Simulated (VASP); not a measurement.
Input of a VASP 6.6.1 run:

File INCAR:

```
  PREC = Accurate
  ENCUT = 520
  EDIFF = 1E-6
  ISMEAR = 0
  SIGMA = 0.05
  LREAL = False
  LASPH = True
  NELM = 60
  ALGO = Normal
  ISIF = 2
  LWAVE = False
  LCHARG = False
  GGA = PS
  NBANDS = 44
```

KPOINTS

```
Automatic mesh
0
Gamma
  8 8 3
```

File POSCAR:

```
Ti4CuAg
1.0
    2.9095001475      0.0000000000      0.0000000000
    0.0000000000      2.9095001475      0.0000000000
    0.0000000000      0.0000000000     11.1392097333
Ti Cu Ag
4 1 1
Direct
    0.5000000000      0.5000000000      0.1806673841
    0.0000000000      0.0000000000      0.6523395826
    0.0000000000      0.0000000000      0.3476604174
    0.5000000000      0.5000000000      0.8193326159
    0.5000000000      0.5000000000      0.5000000000
    0.0000000000      0.0000000000      0.0000000000
```

Potentials or basis: VASP PAW PBE potentials, release 64 (Ti_sv, Cu, Ag).

The run is started by

```console
$ cat potpaw_PBE.64/Ti_sv/POTCAR potpaw_PBE.64/Cu/POTCAR potpaw_PBE.64/Ag/POTCAR > POTCAR
$ mpirun -np 1 vasp_std > vasp.out
```

**Question.** Predict the pressure.

**Answer.** -0.1 GPa.

**Question.** Estimate the band gap on the k mesh.

**Answer.** Zero (bands 35 and 36 overlap by 1.12 eV).

**Question.** What does it give for the largest force?

**Answer.** 0.029 eV/Å.

Forces on the atoms (eV/Å):
```
Ti   0.000  0.000  0.011
Ti   0.000  0.000  0.029
Ti   0.000  0.000 -0.029
Ti   0.000  0.000 -0.011
Cu   0.000  0.000  0.000
Ag   0.000  0.000  0.000
```

Caveat: the PAW data sets were made with another functional, which shifts forces and pressure a little.

Run time: the PBEsol single point behind this (6 atoms in its input) needed 2 min of wall time on one MPI rank of Intel Xeon Platinum 8124M (Skylake/Cascade Lake). The host was shared with other jobs, which can slow a run.
